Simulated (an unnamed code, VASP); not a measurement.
# Cross-check of FeHO2 between VASP and the unnamed code, part 2 of 2

One calculation is typed for both programs; each brings its own data sets. How far apart do they land? The structure shown is the end of the unnamed-code relaxation below.

VASP 6.6.1 and the unnamed code.

So far: The structure; the unnamed code: relaxation, PBEsol, DFT+U.

In doubt: warnings of the run leave room for a lower electronic state (step 2), so energies may not be the lowest and differences between runs may mislead.

### Step 3. VASP: single point, PBEsol, DFT+U

Level of this step: PBEsol, DFT+U (Fe d 5.3 eV), spin-polarised from an antiferromagnetic start; plane waves and PAW (Fe, H, O) (VASP).

The same cell, functional, mesh and smearing now go to VASP, with its own data sets.

Lines of VASP's logs that name or quote its potential files are left out.

Contents of INCAR:

```
SYSTEM = FeHO2
PREC = Accurate
ENCUT = 600
EDIFF = 1E-06
NELM = 200
ISMEAR = 0
SIGMA = 0.02
LREAL = Auto
ALGO = Normal
GGA = PS
NBANDS = 108
ISPIN = 2
MAGMOM = -3.91 3.91 -3.91 3.91 -3.91 3.91 -3.91 3.91 -0 0 -0 0 -0 0 -0 0 -0.08 0.08 -0.08 0.08 -0.08 0.08 -0.08 0.08 -0.03 0.03 -0.03 0.03 -0.03 0.03 -0.03 0.03
LDAU = .TRUE.
LDAUTYPE = 2
LDAUL = 2 -1 -1
LDAUU = 5.3 0 0
LDAUJ = 0 0 0
LDAUPRINT = 1
LASPH = .TRUE.
LMAXMIX = 4
LORBIT = 11
LWAVE = .FALSE.
LCHARG = .FALSE.
ISIF = 2
GGA_COMPAT = .FALSE.
KPAR = 4
```

Contents of POSCAR:

```
FeHO2
1.0
    0.0000000000      0.0000000000     -4.5613810187
    0.0084690179     -6.1055280049      0.0000000000
   -9.9510916049      0.0139953107      0.0000000000
Fe H O
8 8 16
Direct
    0.9351762058      0.3750666433      0.1425676257
    0.9351762058      0.8750666434      0.1425676257
    0.0648237942      0.1249333567      0.8574323742
    0.0648237942      0.6249333567      0.8574323742
    0.4351762058      0.1249333567      0.3574323742
    0.4351762058      0.6249333567      0.3574323742
    0.5648237942      0.3750666433      0.6425676258
    0.5648237941      0.8750666434      0.6425676258
    0.5977642820      0.3765312456      0.9044378684
    0.5977642820      0.8765312456      0.9044378684
    0.4022357181      0.1234687544      0.0955621316
    0.4022357180      0.6234687544      0.0955621316
    0.0977642819      0.1234687544      0.5955621316
    0.0977642820      0.6234687544      0.5955621316
    0.9022357180      0.3765312456      0.4044378684
    0.9022357180      0.8765312456      0.4044378684
    0.3181795040      0.3785259024      0.8069439086
    0.3181795040      0.8785259024      0.8069439086
    0.6818204961      0.1214740976      0.1930560914
    0.6818204960      0.6214740976      0.1930560914
    0.8181795039      0.1214740976      0.6930560914
    0.8181795039      0.6214740976      0.6930560914
    0.1818204960      0.3785259024      0.3069439086
    0.1818204960      0.8785259024      0.3069439086
    0.8058728080      0.3756007940      0.9418461948
    0.8058728080      0.8756007940      0.9418461948
    0.1941271919      0.1243992060      0.0581538051
    0.1941271919      0.6243992060      0.0581538051
    0.3058728081      0.1243992060      0.5581538052
    0.3058728081      0.6243992060      0.5581538052
    0.6941271919      0.3756007940      0.4418461948
    0.6941271920      0.8756007940      0.4418461948
```

Contents of KPOINTS:

```
Automatic mesh
0
Gamma
8 4 4
0 0 0
```

PAW data sets: Fe, H and O (PBE family, release 64).

Started as:

```
mpirun -np 4 vasp_std
```

Numbers of over 12 decimals in the logs are rounded to 6 here.

Log:

```text
[banner, memory and clock lines left out]
running    4 mpi-ranks, on    1 nodes
[...]
|                                                                             |
|               ----> ADVICE to this user running VASP <----                  |
|                                                                             |
|     You enforced a specific xc type in the INCAR file but a different       |
|     [... a line on the potential file left out ...]
|     I HOPE YOU KNOW WHAT YOU ARE DOING!                                     |
|                                                                             |

 LDA part: xc-table for (Slater+PW92), standard interpolation
 POSCAR, INCAR and KPOINTS ok, starting setup
[...]
entering main loop
       N       E                     dE             d eps       ncg     rms          rms(c)
DAV:   1     0.237829199850E+04    0.23783E+04   -0.81888E+04 21600   0.195E+03
DAV:   2     0.311009545046E+03   -0.20673E+04   -0.19009E+04 22196   0.516E+02
DAV:   3    -0.192153244161E+03   -0.50316E+03   -0.46052E+03 25812   0.265E+02
DAV:   4    -0.248659392589E+03   -0.56506E+02   -0.55938E+02 26920   0.957E+01
[...]
DAV:  19    -0.202599652724E+03   -0.49014E-05   -0.23826E-05 30368   0.445E-02    0.945E-02
DAV:  20    -0.202599654723E+03   -0.19985E-05   -0.12594E-05 20752   0.231E-02    0.116E-02
DAV:  21    -0.202599654329E+03    0.39337E-06   -0.17245E-06 12212   0.934E-03
   1 F= -.20259965E+03 E0= -.20259965E+03  d E =-.352388E-35  mag=    -0.0000
```

OUTCAR, selected parts (step 3):

```text
  Total       -9.6436953    -11.5578414     -7.0224649     -0.0112207      0.0000000      0.0000000
  in kB      -55.7525332    -66.8186745    -40.5985667     -0.0648695      0.0000000      0.0000000
  external PRESSURE =     -54.3899248 kB  Pullay stress =       0.0000000 kB

 POSITION                                       TOTAL-FORCE (eV/Angst)
 -----------------------------------------------------------------------------------
     -1.41553     -2.28798     -4.26569         0.103235     -0.006323     -0.062761
     -1.41129     -5.34075     -4.26569         0.103235     -0.006323     -0.062761
     -8.53133     -0.75078     -0.29569        -0.103235      0.006323      0.062761
     -8.52710     -3.80355     -0.29569        -0.103235      0.006323      0.062761
     -3.55578     -0.75778     -1.98500        -0.103235      0.006323     -0.062761
     -3.55155     -3.81055     -1.98500        -0.103235      0.006323     -0.062761
     -6.39107     -2.28099     -2.57638         0.103235     -0.006323      0.062761
     -6.38684     -5.33375     -2.57638         0.103235     -0.006323      0.062761
     -8.99696     -2.28626     -2.72663         0.030018     -0.000582      0.054859
     -8.99272     -5.33903     -2.72663         0.030018     -0.000582      0.054859
     -0.94990     -0.75250     -1.83475        -0.030018      0.000582     -0.054859
     -0.94567     -3.80527     -1.83475        -0.030018      0.000582     -0.054859
     -5.92545     -0.74551     -0.44594        -0.030018      0.000582      0.054859
     -5.92121     -3.79827     -0.44594        -0.030018      0.000582      0.054859
[...]
-----------------------------------------------------------------------------------
    total drift:                                0.000006     -0.000003     -0.000003

  FREE ENERGIE OF THE ION-ELECTRON SYSTEM (eV)
  ---------------------------------------------------
  free  energy   TOTEN  =      -202.5996543295 eV

  energy  without entropy=     -202.5996543295  energy(sigma->0) =     -202.59965433

 magnetization (x)
# of ion       s       p       d       tot
------------------------------------------
    1       -0.016  -0.024  -4.318  -4.359
    2        0.016   0.024   4.318   4.359
    3       -0.016  -0.024  -4.318  -4.359
    4        0.016   0.024   4.318   4.359
    5       -0.016  -0.024  -4.318  -4.359
    6        0.016   0.024   4.318   4.359
    7       -0.016  -0.024  -4.318  -4.359
    8        0.016   0.024   4.318   4.359
    9       -0.002  -0.001   0.000  -0.003
   10        0.002   0.001   0.000   0.003
   11       -0.002  -0.001   0.000  -0.003
   12        0.002   0.001   0.000   0.003
   13       -0.002  -0.001   0.000  -0.003
[...]
--------------------------------------------------
tot          0.000   0.000   0.000   0.000

[... 2 further parts left out ...]
```

The magnetic state follows from one typed start and may not be the lowest.

### Step 4. Differences

Known differences besides the potentials themselves: VASP starts from the moments at which the unnamed code ended; U acts on the PAW sphere in VASP and on atomic orbitals in the unnamed code, so only states and trends compare; the data sets hold 232 valence electrons in the unnamed code (on its PAW soft_1 files) and 168 in VASP; the cutoff is 420 eV in the unnamed code and 600 eV in VASP (PREC = Accurate, projectors in real space); the unnamed code makes its cores anew for this functional, VASP keeps those of its PBE data sets; the unnamed code's pressure holds a Pulay correction, VASP's none; site moments are counted in spheres of each program's own size. Total energies have different zeros and are not compared.

The two programs side by side:

| quantity | unnamed code | VASP | difference |
| --- | --- | --- | --- |
| pressure (GPa) | 0.00 | -5.44 | +5.44 |
| gap on the k mesh (eV) | 2.463 | 2.667 | -0.204 |
| moment on Fe1 (μB) | -3.91 | -4.36 | +0.45 |
| moment on Fe2 (μB) | 3.91 | 4.36 | -0.45 |
| moment on Fe3 (μB) | -3.91 | -4.36 | +0.45 |
| moment on Fe4 (μB) | 3.91 | 4.36 | -0.45 |
| moment on Fe5 (μB) | -3.91 | -4.36 | +0.45 |
| moment on Fe6 (μB) | 3.91 | 4.36 | -0.45 |
| moment on Fe7 (μB) | -3.91 | -4.36 | +0.45 |
| moment on Fe8 (μB) | 3.91 | 4.36 | -0.45 |

Forces on 8 of the 32 atoms, those with the largest forces and the largest differences (eV/Å; atoms numbered as in POSCAR):

| atom | unnamed code x, y, z | VASP x, y, z |
| --- | --- | --- |
| O25 | 0.000, 0.000, 0.000 | -0.047, 0.018, -0.314 |
| O26 | 0.000, 0.000, 0.000 | -0.047, 0.018, -0.314 |
| O27 | 0.000, 0.000, 0.000 | 0.047, -0.018, 0.314 |
| O28 | 0.000, 0.000, 0.000 | 0.047, -0.018, 0.314 |
| O29 | 0.000, 0.000, 0.000 | 0.047, -0.018, -0.314 |
| O30 | 0.000, 0.000, 0.000 | 0.047, -0.018, -0.314 |
| O31 | 0.000, 0.000, 0.000 | -0.047, 0.018, 0.314 |
| O32 | 0.000, 0.000, 0.000 | -0.047, 0.018, 0.314 |

The forces differ by 111 meV/Å r.m.s., where the r.m.s. force is 0.000 eV/Å in the unnamed code and 0.111 eV/Å in VASP: the atoms lie near their places of rest in the unnamed code, so a percentage would say little (all taken over all components). A gap on the mesh is an upper bound, since the band edges may lie between its points.

### Step 5. Summary of results

| Property | Result |
| --- | --- |
| r.m.s. force difference (single point, PBEsol, DFT+U) | 111 meV/Å |
| difference in pressure (single point, PBEsol, DFT+U) | 5.4 GPa |
| difference in gap on the k mesh (single point, PBEsol, DFT+U) | -0.20 eV |

In words: The r.m.s. force difference is 111 meV/Å (single point, PBEsol, DFT+U). The data sets hold unlike numbers of valence electrons (232 in the unnamed code and 168 in VASP), so part of the differences may come from the potentials. By the marks of this series, far apart in the single point, PBEsol, DFT+U pair: the r.m.s. force difference, 111 meV/Å, the difference in pressure, 5.4 GPa and the difference in gap on the k mesh, -0.20 eV. What causes the difference of the single point, PBEsol, DFT+U pair stays open here. How closely two codes agree says nothing of how well the functional describes the real material.

[Lines on the potential files, build, host, timing and source positions are cut from VASP's logs without a mark.]

[Logs are printed without paths, hosts, clocks, repeated set-up lines and the standing remarks that a program may print on its own settings, such as how far it seeks lower states.]

[Hosts, paths, dates, database ids (printed as entryN), source tags and the programs' standing remarks are cut or masked in the printed files.]

[VASP runs that did not converge can be left out without a line of their own.]
